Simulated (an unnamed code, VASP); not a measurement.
**AlAs: VASP beside the unnamed code**

Wanted: the spread between two codes on one cell, functional and k mesh. The cell is taken from a series of runs on this material, whose earlier steps may have relaxed, scaled, displaced or heated it; both programs get it as it stands.

Main program and level: unnamed code; plane waves, with VASP 6.6.1 beside it; LDA.

### 1. Starting point

Symmetry: Imm2, No. 44, orthorhombic system. Conventional cell: a = 3.940 Å, b = 3.981 Å, c = 5.657 Å, α = 90.00°, β = 90.00°, γ = 90.00°. Nearest to Al lie 4 As at 2.43 to 2.44 Å. Nearest to As lie 4 Al at 2.43 to 2.44 Å. Farther neighbours are not listed.

### 2. The unnamed code: zone-centre phonons, LDA

The unnamed code runs on its PAW soft_1 files.

Second derivatives magnify differences that forces hide, and they need a tight electronic threshold.

Input file input.yaml:

```yaml
crystal:
  lattice:
    - [-0.0144138955, 2.800706241, 2.8282766276]
    - [2.800706241, -0.0144138955, 2.8282766276]
    - [2.7862923455, 2.7862923455, 0.0]
  atoms:
    - { symbol: Al, position: [0.0007817171, 0.0007817171, -0.0007817171] }
    - { symbol: As, position: [0.7492182829, 0.7492182829, 0.7507817171] }
kpoints:
  mp_grid: { grid: [12, 12, 12] }
hamiltonian:
  xc: lda
  pseudopotentials: { kind: paw, paw: { folder: soft_1 }, xc_functional: pbe }
scf:
  occupations: { method: fixed }
output:
  eigenvalues: true
phonons:
  method: dfpt
```

Launch:

```bash
$ dft run input.yaml --threads 4 --pin off --max-ram 10240MiB --backend cpu --events-out ev --progress --plain --runs-dir out
```

Numbers of over 12 decimals in the logs are rounded to 6 here.

The log of the run:

```text
zone centre: on kpoints.mp_grid the ground state, and the responses unless they are solved on pairs of k-points, stand on 476 of the mesh's 1728 k-points, reduced under 2 symmetry operations, with k and −k counted as one. Each operation leaves every solved displacement unchanged or reverses it
Engine: dft, aarch64-unknown-linux-gnu
Pseudopotentials: kind: paw
Pseudopotential: Al, paw, valence charge 3, recommended cutoff 420 eV (normal), soft_1/Al.paw
Pseudopotential: As, paw, valence charge 15, recommended cutoff 420 eV (normal), soft_1/As.paw
Functional definition: SPW92
  exchange = slater_x
  correlation = pw_c
Crystal: 2 atoms, lattice volume = 44.369 Å³
Basis set: ecut = 420 eV, 881 PW (Γ), exchange–correlation on 54×54×54 points (8 copies of the dense FFT grid, shifted against one another)
Bands: 13, of which v1, the nominal top of the filled ones, is band 9 counted from 1 (8 counted from 0)
Symmetry: 4 space group operations
k-points: 476 of 1728 (irreducible under 2 space group operations, time reversal used)
Non-local potential: Al, projectors of the file, l = 0: 2, l = 1: 2, l = 2: 1
Non-local potential: As, projectors of the file, l = 0: 2, l = 1: 2, l = 2: 3, l = 3: 1
PAW form: soft (Blöchl's): semilocal exchange-correlation on the pseudo side does not see the compensation charge
PAW frozen core: Al, regenerated for the run's functional, and the local potential with it (the file was generated under x = pbe(κ = 0.804, μ = 0.219515), c = pbe(β = 0.066725))
PAW frozen core: As, regenerated for the run's functional, and the local potential with it (the file was generated under x = pbe(κ = 0.804, μ = 0.219515), c = pbe(β = 0.066725))
PAW one-centre angular grid: Al, 110 points (default); XC on 64 Gauss nodes
PAW one-centre angular grid: As, 590 points (default); XC on 64 Gauss nodes
Initial density: superposition of atomic densities (chi_scale 0.1, normalization cell, long waves kept (reshape's long-wave potential 0.00 eV rms))
Initial wavefunctions: pseudopotential atomic-orbital guess
Functional: x = slater, c = lda
SCF iter   1: F=—  HF=-5287.761312 eV  |F-HF|=—  |Δ(HF+E_count)|=         —  Δρ=3.82e-2  dr2=7.72e-1  ethr=3.10e-3  ⟨swp⟩=4.6  Hψ=31895  notcnv=0  defer=845
preconditioner: auto → none  [insulator: Δε(μ)=1.815 eV  Ē_g=10.243 eV  n_scr=14 (ndim 8)  ℏωp=15.8 eV  f_vac=0.000  ε∞_Penn≈3.4]
SCF iter   2: F=—  HF=-5287.523622 eV  |F-HF|=—  |Δ(HF+E_count)|=   2.38e-1  Δρ=1.60e-2  dr2=8.38e-2  ethr=3.10e-3  ⟨swp⟩=2.1  Hψ=11452  notcnv=0  defer=849
SCF iter   3: F=—  HF=-5287.497893 eV  |F-HF|=—  |Δ(HF+E_count)|=   2.57e-2  Δρ=4.23e-3  dr2=8.21e-3  ethr=4.65e-4  ⟨swp⟩=2.4  Hψ=11155  notcnv=0  defer=890
SCF iter   4: F=—  HF=-5287.494375 eV  |F-HF|=—  |Δ(HF+E_count)|=   3.52e-3  Δρ=9.26e-4  dr2=2.14e-4  ethr=4.56e-5  ⟨swp⟩=2.0  Hψ=11361  notcnv=0  defer=949
SCF iter   5: F=—  HF=-5287.494328 eV  |F-HF|=—  |Δ(HF+E_count)|=   4.71e-5  Δρ=1.67e-4  dr2=4.64e-6  ethr=1.19e-6  ⟨swp⟩=3.0  Hψ=9305  notcnv=0  defer=952
SCF iter   6: F=—  HF=-5287.494328 eV  |F-HF|=—  |Δ(HF+E_count)|=   5.55e-7  Δρ=2.09e-5  dr2=6.91e-8  ethr=2.58e-8  ⟨swp⟩=2.0  Hψ=10153  notcnv=0
SCF iter   7: F=—  HF=-5287.494328 eV  |F-HF|=—  |Δ(HF+E_count)|=   1.58e-7  Δρ=7.60e-7  dr2=1.68e-10  ethr=3.84e-10  ⟨swp⟩=2.0  Hψ=9016  notcnv=0
SCF iter   8: F=-5287.494328 eV  HF=-5287.494328 eV  |F-HF|=2.73e-12  |Δ(HF+E_count)|=  5.55e-11  Δρ=1.17e-7  dr2=4.08e-12  ethr=1.00e-12  ⟨swp⟩=7.4  Hψ=36245  notcnv=0
SCF 1 converged in 8 iterations: F = -5287.494328 eV  dr2 = 4.08e-12
  greatest PAW one-centre occupation: 0.999 electrons in one spin orbital (limit 2), on the As atom at site 1 (counted from 0), in its partial waves of l = 2
DFPT response loops at Γ: preconditioner auto → none (the input reference at scf.mixing.eps_inf says where Resta's filter doesn't serve); β = 0.50; Broyden in place of MSR1
SCF converged after 8 iterations
Free energy (F): -5287.494328 eV
Harris-Foulkes:  -5287.494328 eV  (|F-HF|=2.73e-12)
Internal energy: -5287.494328 eV  (E = F + TS)
E sigma→0 (E₀):  -5287.494328 eV
Fermi energy:    6.159986 eV
--- Per-component energies (eV) ---
  E_band       = -273.435509
  E_kinetic    = 121.946221
  E_local      = -2369.857333  (includes V_loc(G=0)·N_el)
  E_nonlocal   = -378.856574
  E_hartree    = 1289.820381
  E_xc         = -108.060798
  E_vxc        = -104.068908  (∫ρ·V_xc dr)
  E_paw        = -2377.623445  (= ΣΔE_a)
  E_vpaw       = -122.239580  (= ΣTr[D̂ρ^β])
  E_aug_tail   = -0.000014  (compensation charges beyond the density's cutoff)
  E_ewald      = -1466.993712
  E_core_change = 2.130946  (= ΣΔE_core)
  E_smearing   = -0.000000  (= −TS)
  E_closure    = -0.000000  (closes the sum)
  Σ components = -5287.494328   (vs F -5287.494328, Δ=0.00e0)
--- Band table (eV; the first three rows and the last of 476) ---
  k-point 0: bands = [... 5 lower, -5.9335, 6.0641, 6.0685, 6.1600, 8.1161, 10.3395, 10.4181, 10.4596]
  k-point 1: bands = [... 5 lower, -5.8628, 5.3251, 5.9930, 6.0158, 8.6404, 10.4820, 10.5438, 10.5873]
  k-point 2: bands = [... 5 lower, -5.6572, 3.9874, 5.8094, 5.8144, 8.8721, 10.7961, 10.8532, 11.3464]
  k-point 475: bands = [... 5 lower, -3.9410, 0.5446, 3.8665, 3.9917, 7.4403, 8.3817, 16.4532, 16.4872]
--- Phonons (Γ-DFPT): 4 representative perturbations + reference, on 476 of 1728 k-points (Σ response iterations 12) ---
  k mesh reduced under 2 symmetry operations, with k and −k counted as one. Each operation leaves every solved displacement unchanged or reverses it
  ASR residual: 4.998e-5 → 0.000e0 eV/Å²; symmetrization residual: 5.378e-7 eV/Å²
  ASR residual per site (eV/Å²): 3.74e-5 5.00e-5
  Γ frequencies (cm⁻¹): 0.00 0.00 0.00 358.91 360.87 361.15
  non-analytic LO–TO correction: not included (Born effective charges unavailable; polar crystals: no LO–TO splitting at Γ)
```

The job ended after 28 s (4 threads of Arm Neoverse V2, shared host; peak memory 0.99 GiB).

Reading the cycles: dr2 is the Hartree energy of the density residual (eV), the measure of convergence; HF is the Harris–Foulkes estimate of the energy, which meets the free energy F at convergence.

### 3. VASP: zone-centre phonons, LDA

The same cell, functional (in two slightly different forms) and mesh now go to VASP, with its own data sets.

Lines of VASP's logs that name or quote its potential files are left out.

Input file INCAR:

```
SYSTEM = AlAs
PREC = Accurate
ENCUT = 500
EDIFF = 1E-08
NELM = 120
ISMEAR = 0
SIGMA = 0.01
LREAL = .FALSE.
ALGO = Normal
GGA = CA
NBANDS = 10
LORBIT = 11
LWAVE = .FALSE.
LCHARG = .FALSE.
ISIF = 2
IBRION = 8
LASPH = .TRUE.
GGA_COMPAT = .FALSE.
EFERMI = MIDGAP
KPAR = 2
```

Input file POSCAR:

```
AlAs
1.0
   -0.0144138955      2.8007062410      2.8282766276
    2.8007062410     -0.0144138955      2.8282766276
    2.7862923455      2.7862923455      0.0000000000
Al As
1 1
Direct
    0.0007817171      0.0007817171      0.9992182829
    0.7492182829      0.7492182829      0.7507817171
```

Input file KPOINTS:

```
Automatic mesh
0
Gamma
12 12 12
0 0 0
```

PAW data sets: Al and As (LDA family, release 64).

Launch:

```bash
$ mpirun -np 2 vasp_std
```

The log of the run:

```text
[banner, memory and clock lines left out]
running    2 mpi-ranks, on    1 nodes
 distrk:  each k-point on    1 cores,    2 groups
 distr:  one band on    1 cores,    1 groups

 POSCAR found type information on POSCAR AlAs
 POSCAR found :  2 types and       2 ions
 LDA part: xc-table for (Slater(with rela. corr.)+CA(PZ))
 , standard interpolation
 POSCAR, INCAR and KPOINTS ok, starting setup
 FFT: planning ... GRIDC
 FFT: planning ... GRID_SOFT
 FFT: planning ... GRID
 WAVECAR not read
 entering main loop
       N       E                     dE             d eps       ncg     rms          rms(c)
DAV:   1     0.125552957137E+02    0.12555E+02   -0.29645E+03  5648   0.581E+02
DAV:   2    -0.992707068546E+01   -0.22482E+02   -0.21654E+02  7222   0.894E+01
DAV:   3    -0.108308696076E+02   -0.90380E+00   -0.90236E+00  6982   0.188E+01
DAV:   4    -0.108369132428E+02   -0.60436E-02   -0.60432E-02  6688   0.180E+00
DAV:   5    -0.108369843532E+02   -0.71110E-04   -0.71110E-04  6718   0.187E-01    0.343E+00
DAV:   6    -0.105760126693E+02    0.26097E+00   -0.42550E-01  6064   0.254E+00    0.194E+00
DAV:   7    -0.105172256920E+02    0.58787E-01   -0.19585E-01  6712   0.181E+00    0.669E-01
DAV:   8    -0.105137023386E+02    0.35234E-02   -0.13686E-02  5996   0.577E-01    0.904E-02
DAV:   9    -0.105136645484E+02    0.37790E-04   -0.73971E-04  6240   0.149E-01    0.411E-02
DAV:  10    -0.105136754012E+02   -0.10853E-04   -0.36328E-05  6190   0.328E-02    0.112E-02
DAV:  11    -0.105136766587E+02   -0.12575E-05   -0.25552E-06  6718   0.957E-03    0.646E-03
DAV:  12    -0.105136763026E+02    0.35611E-06   -0.15276E-06  6060   0.505E-03    0.119E-03
DAV:  13    -0.105136763066E+02   -0.39917E-08   -0.42566E-08  6484   0.139E-03
   1 F= -.10513676E+02 E0= -.10513676E+02  d E =0.000000E+00
 Linear response reoptimize wavefunctions to high precision
DAV:   1    -0.105136763055E+02    0.10664E-08   -0.33099E-09  6124   0.283E-04
DAV:   2    -0.105136763055E+02   -0.13586E-10   -0.70135E-11  3068   0.612E-05
 Linear response DOF=           4
 Linear response progress:
  Degree of freedom:   1/  4
       N       E                     dE             d eps       ncg     rms          rms(c)
RMM:   1    -0.708875220716E-02   -0.70888E-02    0.27324E-04 41727   0.540E-01
RMM:   2    -0.592584806058E-02    0.11629E-02   -0.48260E-04 26844   0.134E-01    0.497E-02
RMM:   3    -0.586642254478E-02    0.59426E-04   -0.17123E-05 28906   0.245E-02    0.301E-02
RMM:   4    -0.583528400230E-02    0.31139E-04   -0.11007E-05 28210   0.205E-02    0.223E-03
RMM:   5    -0.582765382144E-02    0.76302E-05   -0.21361E-07 29848   0.292E-03    0.669E-04
RMM:   6    -0.582493102563E-02    0.27228E-05    0.39670E-08 29708   0.842E-04    0.223E-04
RMM:   7    -0.582453511879E-02    0.39591E-06   -0.37504E-09 30079   0.220E-04    0.417E-05
RMM:   8    -0.582450755637E-02    0.27562E-07    0.28122E-09 30394   0.400E-05    0.171E-05
RMM:   9    -0.582451310577E-02   -0.55494E-08    0.21653E-09 30716   0.182E-05    0.245E-06
 first order change of Fermi-energy   0.60371E-05
 force on displaced ion       1 direction 1 :  -9.583  -0.052   0.000
 Linear response progress:
  Degree of freedom:   2/  4
       N       E                     dE             d eps       ncg     rms          rms(c)
RMM:   1    -0.702905477881E-02   -0.70291E-02    0.13431E-03 13013   0.542E-01
RMM:   2    -0.596625990698E-02    0.10628E-02   -0.47249E-04  8695   0.132E-01    0.500E-02
RMM:   3    -0.590939505943E-02    0.56865E-04   -0.15561E-05  9267   0.247E-02    0.303E-02
RMM:   4    -0.588258831353E-02    0.26807E-04   -0.10637E-05  9049   0.206E-02    0.236E-03
RMM:   5    -0.587494475558E-02    0.76436E-05   -0.34428E-07  9504   0.304E-03    0.663E-04
RMM:   6    -0.587230417960E-02    0.26406E-05   -0.21044E-08  9507   0.839E-04    0.233E-04
RMM:   7    -0.587186985294E-02    0.43433E-06   -0.24211E-08  9553   0.229E-04    0.473E-05
RMM:   8    -0.587182059134E-02    0.49262E-07    0.19721E-10  9695   0.452E-05    0.172E-05
RMM:   9    -0.587182924589E-02   -0.86546E-08    0.14528E-09  9827   0.185E-05    0.312E-06
 first order change of Fermi-energy   0.13890E+01
 force on displaced ion       1 direction 3 :   0.000   0.000  -9.652
 Linear response progress:
  Degree of freedom:   3/  4
       N       E                     dE             d eps       ncg     rms          rms(c)
RMM:   1    -0.460445563140E-01   -0.46045E-01    0.84375E-02 40417   0.118E+00
RMM:   2    -0.461140667099E-01   -0.69510E-04   -0.89740E-04 27708   0.200E-01    0.882E-02
RMM:   3    -0.462629250894E-01   -0.14886E-03   -0.76575E-05 28635   0.441E-02    0.499E-02
RMM:   4    -0.466366877526E-01   -0.37376E-03   -0.63160E-05 28158   0.391E-02    0.641E-03
RMM:   5    -0.466305468301E-01    0.61409E-05   -0.19607E-06 29503   0.772E-03    0.219E-03
RMM:   6    -0.466256242365E-01    0.49226E-05   -0.45441E-08 30377   0.111E-03    0.129E-03
RMM:   7    -0.466226229555E-01    0.30013E-05   -0.79817E-09 30146   0.362E-04    0.191E-04
RMM:   8    -0.466224596484E-01    0.16331E-06   -0.38324E-09 30957   0.852E-05    0.180E-05
RMM:   9    -0.466224937769E-01   -0.34129E-07   -0.20584E-09 31091   0.259E-05    0.302E-06
RMM:  10    -0.466225029776E-01   -0.92006E-08   -0.77522E-10 31904   0.129E-05    0.214E-06
 first order change of Fermi-energy   0.82976E-04
 force on displaced ion       2 direction 1 :  -9.586  -0.052   0.000
 Linear response progress:
  Degree of freedom:   4/  4
       N       E                     dE             d eps       ncg     rms          rms(c)
RMM:   1    -0.460660416648E-01   -0.46066E-01    0.85429E-02 12776   0.118E+00
RMM:   2    -0.461753385574E-01   -0.10930E-03   -0.91107E-04  8937   0.200E-01    0.892E-02
RMM:   3    -0.463243696169E-01   -0.14903E-03   -0.80645E-05  9199   0.447E-02    0.503E-02
RMM:   4    -0.467029787662E-01   -0.37861E-03   -0.67861E-05  9043   0.397E-02    0.653E-03
RMM:   5    -0.466967180051E-01    0.62608E-05   -0.23206E-06  9449   0.794E-03    0.223E-03
RMM:   6    -0.466916562471E-01    0.50618E-05   -0.44624E-08  9689   0.113E-03    0.130E-03
RMM:   7    -0.466887738232E-01    0.28824E-05   -0.16561E-08  9638   0.365E-04    0.197E-04
RMM:   8    -0.466886265863E-01    0.14724E-06   -0.90750E-09  9884   0.887E-05    0.177E-05
RMM:   9    -0.466886231190E-01    0.34673E-08   -0.54665E-09  9959   0.283E-05    0.568E-06
 first order change of Fermi-energy  -0.13884E+01
 force on displaced ion       2 direction 3 :   0.000   0.000  -9.652
 Linear response finished
```

OUTCAR, selected parts (step 3):

```text
ion  position               nearest neighbor table
   1  0.001  0.001  0.999-   2 2.43   2 2.43   2 2.44   2 2.44
   2  0.749  0.749  0.751-   1 2.43   1 2.43   1 2.44   1 2.44

  LATTYP: Found a body centered orthorhombic cell.
 ALAT       =     3.9404124237
 B/A-ratio  =     1.0103462909
 C/A-ratio  =     1.4355231501

 Subroutine GETGRP returns: Found  4 space group operations
 (whereof  4 operations were pure point group operations)

The static configuration has the point symmetry C_2v.

 Found    280 irreducible k-points:

   k-points           NKPTS =    280   k-points in BZ     NKDIM =    280   number of bands    NBANDS=     10

   dimension x,y,z NGX =    30 NGY =   30 NGZ =   30
   dimension x,y,z NGXF=    60 NGYF=   60 NGZF=   60

   ENCUT  =  500.0 eV  36.75 Ry    6.06 a.u.   7.26  7.26  7.18*2*pi/ulx,y,z

   NELECT =       8.0000    total number of electrons

 k-points in reciprocal lattice and weights: Automatic mesh
   0.00000000  0.00000000  0.00000000       0.001
   0.08333333 -0.00000000  0.00000000       0.002
   0.16666667  0.00000000  0.00000000       0.002
   0.25000000 -0.00000000  0.00000000       0.002
   0.33333333 -0.00000000  0.00000000       0.002
   0.41666667  0.00000000  0.00000000       0.002
   0.50000000 -0.00000000  0.00000000       0.001
   0.08333333  0.08333333  0.00000000       0.001
   0.16666667  0.08333333  0.00000000       0.002
[...]
0.25000000  0.25000000  0.50000000       0.001
  -0.25000000  0.25000000  0.50000000       0.001

 average (electrostatic) potential at core
       1 -74.1574       2 -52.8088

  Total        0.2559423      0.2559423      0.1020958      0.1570319      0.0000000      0.0000000
  in kB        9.2422393      9.2422393      3.6867426      5.6705199      0.0000000      0.0000000
  external PRESSURE =       7.3904071 kB  Pullay stress =       0.0000000 kB

  energy-cutoff  :      500.00
  volume of cell :       44.37
      direct lattice vectors                 reciprocal lattice vectors
    -0.014413895  2.800706241  2.828276628    -0.177612313  0.177612313  0.176786102
     2.800706241 -0.014413895  2.828276628     0.177612313 -0.177612313  0.176786102
     2.786292346  2.786292346  0.000000000     0.179449942  0.179449942 -0.176786102

 POSITION                                       TOTAL-FORCE (eV/Angst)
 -----------------------------------------------------------------------------------
      2.78629      2.78629      0.00442        -0.000000     -0.000000      0.001732
      4.17944      4.17944      4.23799         0.000000      0.000000     -0.001732
 -----------------------------------------------------------------------------------
    total drift:                               -0.000000     -0.000000      0.000013

 Eigenvectors and eigenvalues of the dynamical matrix
 ----------------------------------------------------

   1 f  =   10.905114 THz    68.518851 2PiTHz  363.755444 cm-1    45.099907 meV
             X         Y         Z           dx          dy          dz
      2.786292  2.786292  0.004422    -0.000000   -0.000000    0.857455
      4.179439  4.179439  4.237993     0.000000   -0.000000   -0.514559

   2 f  =   10.895756 THz    68.460055 2PiTHz  363.443306 cm-1    45.061207 meV
             X         Y         Z           dx          dy          dz
      2.786292  2.786292  0.004422     0.606282    0.606282    0.000000
      4.179439  4.179439  4.237993    -0.363898   -0.363898   -0.000000

   3 f  =   10.836923 THz    68.090395 2PiTHz  361.480840 cm-1    44.817892 meV
             X         Y         Z           dx          dy          dz
      2.786292  2.786292  0.004422    -0.606292    0.606292    0.000000
      4.179439  4.179439  4.237993     0.363881   -0.363881    0.000000

   4 f/i=    0.000006 THz     0.000036 2PiTHz    0.000192 cm-1     0.000024 meV
             X         Y         Z           dx          dy          dz
      2.786292  2.786292  0.004422    -0.000000    0.000000   -0.514559
      4.179439  4.179439  4.237993    -0.000000    0.000000   -0.857455

   5 f/i=    0.000589 THz     0.003703 2PiTHz    0.019659 cm-1     0.002437 meV
             X         Y         Z           dx          dy          dz
      2.786292  2.786292  0.004422     0.363881   -0.363881   -0.000000
      4.179439  4.179439  4.237993     0.606292   -0.606292   -0.000000

   6 f/i=    0.000892 THz     0.005603 2PiTHz    0.029743 cm-1     0.003688 meV
             X         Y         Z           dx          dy          dz
      2.786292  2.786292  0.004422     0.363898    0.363898    0.000000
      4.179439  4.179439  4.237993     0.606282    0.606282    0.000000

 ELASTIC MODULI CONTR FROM IONIC RELAXATION (kBar)
 Direction    XX          YY          ZZ          XY          YZ          ZX
 --------------------------------------------------------------------------------
 XX          -0.1082     -0.1082     -0.2291     -5.2767      0.0000      0.0000
 YY          -0.1082     -0.1082     -0.2291     -5.2767      0.0000      0.0000
 ZZ          -0.2291     -0.2291     -0.4849    -11.1678      0.0000      0.0000
 XY          -5.2767     -5.2767    -11.1678   -257.2179      0.0000      0.0000
 YZ           0.0000      0.0000      0.0000      0.0000   -263.6992    -12.3178
 ZX           0.0000      0.0000      0.0000      0.0000    -12.3178   -255.6628
 --------------------------------------------------------------------------------
```

### 4. Differences

Known differences besides the potentials themselves: the two LDA forms differ slightly; fixed occupations in the unnamed code, narrow Gaussian smearing in VASP; the data sets hold 18 valence electrons in the unnamed code (on its PAW soft_1 files) and 8 in VASP; the cutoff is 420 eV in the unnamed code and 500 eV in VASP; VASP's log shows a relativistic correction to its local exchange, the unnamed code's none. Total energies have different zeros and are not compared.

Compared:

```
             quantity  unnamed  VASP  difference
optical mode 1 (cm⁻¹)   358.9  361.5     -0.71 %
optical mode 2 (cm⁻¹)   360.9  363.4     -0.71 %
optical mode 3 (cm⁻¹)   361.1  363.8     -0.72 %
```

Modes are paired by rising frequency, not by their patterns, so a pair may set unlike modes beside each other; they are those without the splitting of longitudinal modes.

### 5. Results

```json
{"r.m.s. difference of the optical zone-centre modes, each program's sorted by frequency (zone-centre phonons, LDA)": "2.6 cm⁻¹", "difference in optical mode 3 (zone-centre phonons, LDA)": "-0.7 %"}
```

The r.m.s. difference of the optical zone-centre modes, each program's sorted by frequency is 2.6 cm⁻¹ (zone-centre phonons, LDA). The data sets hold unlike numbers of valence electrons (18 in the unnamed code and 8 in VASP), so part of the differences may come from the potentials. Among the rows given in per cent, the largest difference of the zone-centre phonons, LDA pair is in optical mode 3, -0.7 %. Such differences can come from data sets, numerical settings and the points named under the comparisons, not from the functional's error against experiment.

[Lines on the potential files, build, host, timing and source positions are cut from VASP's logs without a mark.]

[Logs are printed without paths, hosts, clocks, repeated set-up lines and the standing remarks that a program may print on its own settings, such as how far it seeks lower states.]

[Hosts, paths, dates, database ids (printed as entryN), source tags and the programs' standing remarks are cut or masked in the printed files.]

[VASP runs that did not converge can be left out without a line of their own.]
